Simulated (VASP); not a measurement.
## SiGeC2: pressure against volume scale, fitted and tested on a withheld row

System: SiGeC2, 1 Ge, 1 Si and 2 C in the cell, space group R3m. It takes the structure of COD entry 1011031, SiC (space group 216 there), with some of its atoms replaced by other elements, volume scaled by an estimate. From the study “A VASP study of SiGeC2 (PW91): structure first, properties next”.

Method: PW91; plane waves and PAW (Ge_d, Si, C); invented cell; PW91; plane waves and PAW (Ge_d, Si, C); invented cell (VASP 6.6.1). Settings shared by all rows: PAW datasets (Ge_d, Si, C), PAW release PBE 64, 10×10×10 k-mesh, ENCUT 520 eV, ISMEAR -1, SIGMA 0.05 eV. Semilocal functionals usually underestimate gaps. Spin-orbit coupling is left out; it would split some degenerate bands. All values are for a static lattice at zero temperature.

The table, with one value held back:

```tsv
volume scale	pressure (GPa)
0.94	13.51
0.96	8.55
0.98	4.06
1	0.02
1.02	?
1.04	-6.91
1.06	-9.87
```

What pressure should the row at volume scale = 1.02 hold? Fit a suitable law to the other rows.

**Law.** The bulk modulus is B = −dP/d ln V, and it changes with volume, so the pressure is fitted as a parabola in u = ln(V/1). In symbols, P = c0 + c1 u + c2 u², with pressure in GPa.

**Fit.** Least squares on 6 rows gives c0 = 0.011792, c1 = -192.914 and c2 = 404.847.

```tsv
volume scale	u	computed	fit	computed − fit
0.94	-0.061875	13.51	13.498	0.012
0.96	-0.040822	8.55	8.562	-0.012
0.98	-0.020203	4.06	4.074	-0.014
1	0	0.02	0.012	0.008
1.04	0.039221	-6.91	-6.932	0.022
1.06	0.058269	-9.87	-9.855	-0.015
```

At V = 1, where u = 0, the slope gives B = −dP/d ln V = 193 GPa. The fit crosses zero pressure at u = 6.1e-5, V = 1.

Shape and fractional positions are held, so this modulus can lie above that of a cell free to relax.

**Prediction.** At volume scale = 1.02, u = 0.019803, so the law predicts -3.650 GPa. The computed value is -3.63 GPa, 0.020 above the prediction (0.5 % of it). The row lies between fitted rows, so this is an interpolation. The miss is 1.4 times the rms residual of the fit, 0.014.

Wall times in the study that this comes from, which may hold more runs than are used here (VASP, SCF, PW91, SiGeC2, 4 atoms, k-mesh 10×10×10, cutoff 520 eV): 7 runs, 2.7 to 3.2 min each, on 2 MPI ranks of AMD EPYC 7R43 (Zen 3), shared host.

[Lines on the potential files, build, host, timing and source positions are cut from VASP's logs without a mark.]

[Logs are printed without paths, hosts, clocks, repeated set-up lines and the standing remarks that a program may print on its own settings, such as how far it seeks lower states.]

[Hosts, paths, dates, database ids (printed as entryN), source tags and the programs' standing remarks are cut or masked in the printed files.]

[A measured line is paired with the nearest computed mode of its activity, which favours agreement.]

[In band tables of VASP the shares of atoms and orbitals are scaled to a sum of 1 inside the atoms' spheres.]
